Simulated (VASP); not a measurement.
# CO2 on the (1 0 0) face of TiN, part 2 of 5

Aim: how strongly CO2 binds to the (1 0 0) face of TiN, and how it shifts the vacuum level. The molecule starts over a hollow site, donor.

VASP 6.6.1, plane waves and PAW; the level of theory is named at each step.

So far. Step 2 (The free molecule): The run ended after 12 ionic steps, 0.280 eV below its first step, once the forces on the free atoms met EDIFFG = -0.03. Step 2 (The free molecule): Energy at zero smearing: -22.32819 eV.

The database entry behind the starting cell is an old determination (1939), so it need not match the best structure at ambient conditions.

**3. Relaxing the adsorbed molecule**

This step: RPBE with D3, no spin polarisation; plane waves and PAW (Ti, N, O, C) (VASP 6.6.1).

System of this step: Ti16CN16O2. The cell holds 35 atoms: 16 Ti, 16 N, 2 O and 1 C. Its edges and angles: a = 6.002 Å, b = 6.002 Å, c = 26.841 Å, α = 90.0°, β = 90.0°, γ = 90.0°. It derives from TiN. CO2 (donor) over a hollow site of the (1 0 0) slab of TiN, cut from the database cell. Vacuum lies along c.

The molecule is set on the slab as cut, not on the relaxed one, and relaxes with the free layers. ISYM = 0 lifts the symmetry, but a start on a mirror plane can still stay on it.

INCAR

```
SYSTEM = Ti16CN16O2
PREC = Normal
ENCUT = 400
EDIFF = 1E-05
NELM = 120
ISMEAR = 0
SIGMA = 0.05
LREAL = Auto
ALGO = Fast
GGA = RP
IVDW = 11
LORBIT = 11
LWAVE = .FALSE.
LCHARG = .FALSE.
IBRION = 2
NSW = 70
ISIF = 2
EDIFFG = -0.05
POTIM = 0.4
MAXMIX = 40
IDIPOL = 3
LDIPOL = .TRUE.
DIPOL = 0.5 0.5 0.432
ISYM = 0
```

POSCAR

```
Ti16CN16O2
1.0
    6.0019223587      0.0000000000      0.0000000000
    0.0000000000      6.0019223587      0.0000000000
    0.0000000000      0.0000000000     26.8410000000
Ti N O C
16 16 2 1
Selective dynamics
Direct
    0.2500000000      0.2500000000      0.2920904600  F F F
    0.2500000000      0.7500000000      0.2920904600  F F F
    0.7500000000      0.2500000000      0.2920904600  F F F
    0.7500000000      0.7500000000      0.2920904600  F F F
    0.5000000000      0.5000000000      0.3711486200  F F F
    0.5000000000      0.0000000000      0.3711486200  F F F
    0.0000000000      0.5000000000      0.3711486200  F F F
    0.0000000000      0.0000000000      0.3711486200  F F F
    0.7500000000      0.7500000000      0.4502067700  T T T
    0.7500000000      0.2500000000      0.4502067700  T T T
    0.2500000000      0.7500000000      0.4502067700  T T T
    0.2500000000      0.2500000000      0.4502067700  T T T
    0.0000000000      0.0000000000      0.5292649300  T T T
    0.0000000000      0.5000000000      0.5292649300  T T T
    0.5000000000      0.0000000000      0.5292649300  T T T
    0.5000000000      0.5000000000      0.5292649300  T T T
    0.5000000000      0.5000000000      0.2920904600  F F F
    0.5000000000      0.0000000000      0.2920904600  F F F
    0.0000000000      0.5000000000      0.2920904600  F F F
    0.0000000000      0.0000000000      0.2920904600  F F F
    0.7500000000      0.7500000000      0.3711486200  F F F
    0.7500000000      0.2500000000      0.3711486200  F F F
    0.2500000000      0.7500000000      0.3711486200  F F F
    0.2500000000      0.2500000000      0.3711486200  F F F
    0.0000000000      0.0000000000      0.4502067700  T T T
    0.0000000000      0.5000000000      0.4502067700  T T T
    0.5000000000      0.0000000000      0.4502067700  T T T
    0.5000000000      0.5000000000      0.4502067700  T T T
    0.2500000000      0.2500000000      0.5292649300  T T T
    0.2500000000      0.7500000000      0.5292649300  T T T
    0.7500000000      0.2500000000      0.5292649300  T T T
    0.7500000000      0.7500000000      0.5292649300  T T T
    0.7500000000      0.0000000000      0.7079095400  T T T
    0.7500000000      0.0000000000      0.6156998600  T T T
    0.7500000000      0.0000000000      0.6618047000  T T T
```

KPOINTS

```
Automatic mesh
0
Gamma
3 3 1
0 0 0
```

PAW data sets: Ti, N, O and C (PBE family, release 64).

Started as:

```console
$ export OMP_NUM_THREADS=5
$ mpirun -np 1 vasp_std
```

The log of the run:

```text
[banner, memory and clock lines left out]
running    1 mpi-ranks, on    1 nodes
[...]
Offloading initialized ...    1 GPUs detected
[...]
[... a notice as in an earlier step ...]

 LDA part: xc-table for (Slater+PW92), standard interpolation
 POSCAR, INCAR and KPOINTS ok, starting setup
[...]
entering main loop
       N       E                     dE             d eps       ncg     rms          rms(c)
DAV:   1     0.180397956409E+04    0.18040E+04   -0.51449E+04   988   0.112E+03
DAV:   2     0.202330190889E+03   -0.16016E+04   -0.15575E+04  1202   0.311E+02
DAV:   3    -0.365727749906E+03   -0.56806E+03   -0.55823E+03  1602   0.189E+02
DAV:   4    -0.404263250989E+03   -0.38536E+02   -0.38123E+02  1336   0.590E+01
[...]
RMM:  38    -0.311257449978E+03   -0.18736E-04   -0.65024E-05   520   0.647E-03    0.221E-03
RMM:  39    -0.311257461270E+03   -0.11292E-04   -0.56501E-05   450   0.581E-03    0.215E-03
RMM:  40    -0.311257466988E+03   -0.57186E-05   -0.40821E-05   420   0.512E-03
   1 F= -.32293639E+03 E0= -.32290626E+03  d E =-.322936E+03
[... from here on, the cycles between the ionic steps are left out ...]
   2 F= -.32157015E+03 E0= -.32153887E+03  d E =0.136623E+01
   6 F= -.32372772E+03 E0= -.32369755E+03  d E =-.189090E+00
  11 F= -.32378660E+03 E0= -.32375919E+03  d E =-.950687E-02
  16 F= -.32382487E+03 E0= -.32380082E+03  d E =-.141627E-01
  21 F= -.32385736E+03 E0= -.32383562E+03  d E =-.326328E-02
  26 F= -.32386907E+03 E0= -.32384720E+03  d E =-.116841E-01
  31 F= -.32388524E+03 E0= -.32386284E+03  d E =-.207807E-02
  36 F= -.32389512E+03 E0= -.32387310E+03  d E =-.440434E-02
  41 F= -.32391395E+03 E0= -.32389345E+03  d E =-.188274E-01
  46 F= -.32392094E+03 E0= -.32390097E+03  d E =-.207506E-02
  51 F= -.32393159E+03 E0= -.32390996E+03  d E =-.103746E-01
  56 F= -.32393473E+03 E0= -.32391267E+03  d E =-.144270E-02
  61 F= -.32394308E+03 E0= -.32392085E+03  d E =-.460025E-03
  66 F= -.32394632E+03 E0= -.32392412E+03  d E =-.556940E-03
  69 F= -.32394991E+03 E0= -.32392782E+03  d E =-.725875E-03
  70 F= -.32395049E+03 E0= -.32392845E+03  d E =-.130468E-02
[...]
```

It took 46 min on 1 × NVIDIA H100 80GB HBM3, 81559 MiB with 1 MPI rank of AMD EPYC 7R13 (Zen 3), card shared with another run, shared host; peak memory 2 GiB.

Parts of OUTCAR (step 3):

```text
 Edisp (eV)  -11.72092

 dipolmoment           0.000000      0.000000      0.107016 electrons x Angstroem

 k-point     1 :       0.0000    0.0000    0.0000
  band No.  band energies     occupation
    ...
     79       0.3612      2.00000
     80       0.3634      2.00000
     81       0.5298      1.95224
     82       0.5299      1.95198
     83       0.5956      1.09586
     84       1.2485      0.00000
     85       1.4131      0.00000
     86       1.5244      0.00000
     87       1.5245      0.00000
     88       1.5424      0.00000
    ...

 Edisp (eV)  -11.72108

  Total     -27.17653   -26.98992   -14.47160     0.00004    -0.00184    -0.00016
  in kB     -45.03241   -44.72318   -23.97992     0.00007    -0.00304    -0.00026
  external pressure =      -37.91 kB  Pullay stress =        0.00 kB

 POSITION                                       TOTAL-FORCE (eV/Angst)
 -----------------------------------------------------------------------------------
      1.50048      1.50048      7.84000        -0.000040      0.023084      2.138453
      1.50048      4.50144      7.84000         0.000012     -0.023143      2.138223
      4.50144      1.50048      7.84000         0.000009      0.008514      2.168144
      4.50144      4.50144      7.84000        -0.000055     -0.008611      2.168622
      3.00096      3.00096      9.96200         0.031344      0.000405      0.455192
      3.00096      0.00000      9.96200         0.025503     -0.000414      0.517900
      0.00000      3.00096      9.96200        -0.031389      0.000272      0.455065
      0.00000      0.00000      9.96200        -0.025544     -0.000419      0.517468
      4.50141      4.50175     12.03833         0.000181      0.015153      0.012613
      4.50142      1.50015     12.03840         0.000388     -0.015068      0.012658
      1.50050      4.50619     12.05294        -0.000238     -0.051189     -0.037190
      1.50050      1.49571     12.05286        -0.000430      0.051275     -0.037569
      0.00321      6.00192     14.07422        -0.052291     -0.001595     -0.006722
      0.00424      3.00093     14.07656        -0.030417      0.000473     -0.089346
[...]
-----------------------------------------------------------------------------------
    total drift:                                0.000195     -0.000174      0.027062

  FREE ENERGIE OF THE ION-ELECTRON SYSTEM (eV)
  ---------------------------------------------------
  free  energy   TOTEN  =      -323.9504865678 eV

  energy  without entropy=     -323.9064221333  energy(sigma->0) =     -323.92845435

 vacuum level on the upper side and lower side of the slab         3.299         2.758

[... 15 further parts left out ...]
[key lines of the parts left out:]
E-fermi :   0.5998
```

Relaxation path (22 of 70):

```tsv
step	energy less that of the first step (eV)	largest force (eV/Å)
1	0.0000	4.6482
4	-0.0115	18.8044
8	-0.8328	0.9879
11	-0.8502	0.4958
14	-0.8743	1.0343
17	-0.8976	0.2937
21	-0.9210	0.4657
24	-0.9311	0.4521
27	-0.9376	0.5940
31	-0.9489	0.3705
34	-0.9543	0.2637
37	-0.9593	0.9307
40	-0.9699	0.7166
44	-0.9816	0.3207
47	-0.9848	0.3663
50	-0.9945	0.3916
54	-0.9967	0.7103
57	-0.9994	0.3433
60	-1.0062	0.8772
63	-1.0091	0.5434
67	-1.0113	0.2023
70	-1.0141	0.3982
```

The atoms that moved most (Å):

```tsv
atom	dx	dy	dz	length
O34	0.000	0.000	0.377	0.377
C35	0.000	0.000	0.324	0.324
O33	0.000	0.000	0.266	0.266
Ti15	-0.003	0.000	-0.132	0.132
Ti13	0.003	0.000	-0.132	0.132
Ti14	0.004	0.000	-0.129	0.130
Ti16	-0.004	0.000	-0.129	0.129
N30	0.000	0.001	0.062	0.062
```

The relaxed structure:

```cif
data_structure
_symmetry_space_group_name_H-M 'P 1'
_symmetry_Int_Tables_number 1
_cell_length_a 6.0019
_cell_length_b 6.0019
_cell_length_c 26.8410
_cell_angle_alpha 90.000
_cell_angle_beta 90.000
_cell_angle_gamma 90.000
_cell_volume 966.90
loop_
_atom_site_label
_atom_site_type_symbol
_atom_site_fract_x
_atom_site_fract_y
_atom_site_fract_z
_atom_site_occupancy
Ti1 Ti 0.25000 0.25000 0.29209 1
Ti2 Ti 0.25000 0.75000 0.29209 1
Ti3 Ti 0.75000 0.25000 0.29209 1
Ti4 Ti 0.75000 0.75000 0.29209 1
Ti5 Ti 0.50000 0.50000 0.37115 1
Ti6 Ti 0.50000 0.00000 0.37115 1
Ti7 Ti 0.00000 0.50000 0.37115 1
Ti8 Ti 0.00000 0.00000 0.37115 1
Ti9 Ti 0.75000 0.75005 0.44851 1
Ti10 Ti 0.75000 0.24994 0.44851 1
Ti11 Ti 0.25000 0.75079 0.44905 1
Ti12 Ti 0.25000 0.24921 0.44905 1
Ti13 Ti 0.00054 0.00000 0.52436 1
Ti14 Ti 0.00071 0.50000 0.52444 1
Ti15 Ti 0.49948 0.00007 0.52435 1
Ti16 Ti 0.49929 0.49999 0.52444 1
N17 N 0.50000 0.50000 0.29209 1
N18 N 0.50000 0.00000 0.29209 1
N19 N 0.00000 0.50000 0.29209 1
N20 N 0.00000 0.00000 0.29209 1
N21 N 0.75000 0.75000 0.37115 1
N22 N 0.75000 0.25000 0.37115 1
N23 N 0.25000 0.75000 0.37115 1
N24 N 0.25000 0.25000 0.37115 1
N25 N 0.00034 0.00000 0.45021 1
N26 N 0.99998 0.50000 0.45026 1
N27 N 0.49966 0.00000 0.45021 1
N28 N 0.50002 0.50000 0.45025 1
N29 N 0.25000 0.24990 0.53157 1
N30 N 0.25000 0.75009 0.53157 1
N31 N 0.75000 0.25083 0.53004 1
N32 N 0.75000 0.74916 0.53004 1
O33 O 0.75000 0.00000 0.71783 1
O34 O 0.74999 0.99999 0.62976 1
C35 C 0.75000 0.99999 0.67389 1
```

The run used up its steps with a largest force of 0.40 eV/Å at its last finished step, so it is continued.

(Continued in part 3 of 5.)

[Lines on the potential files, build, host, timing and source positions are cut from VASP's logs without a mark.]

[Logs are printed without paths, hosts, clocks, repeated set-up lines and the standing remarks that a program may print on its own settings, such as how far it seeks lower states.]

[Hosts, paths, dates, database ids (printed as entryN), source tags and the programs' standing remarks are cut or masked in the printed files.]

[Runs that stopped without an error message from VASP are left out.]

[In band tables of VASP the shares of atoms and orbitals are scaled to a sum of 1 inside the atoms' spheres.]
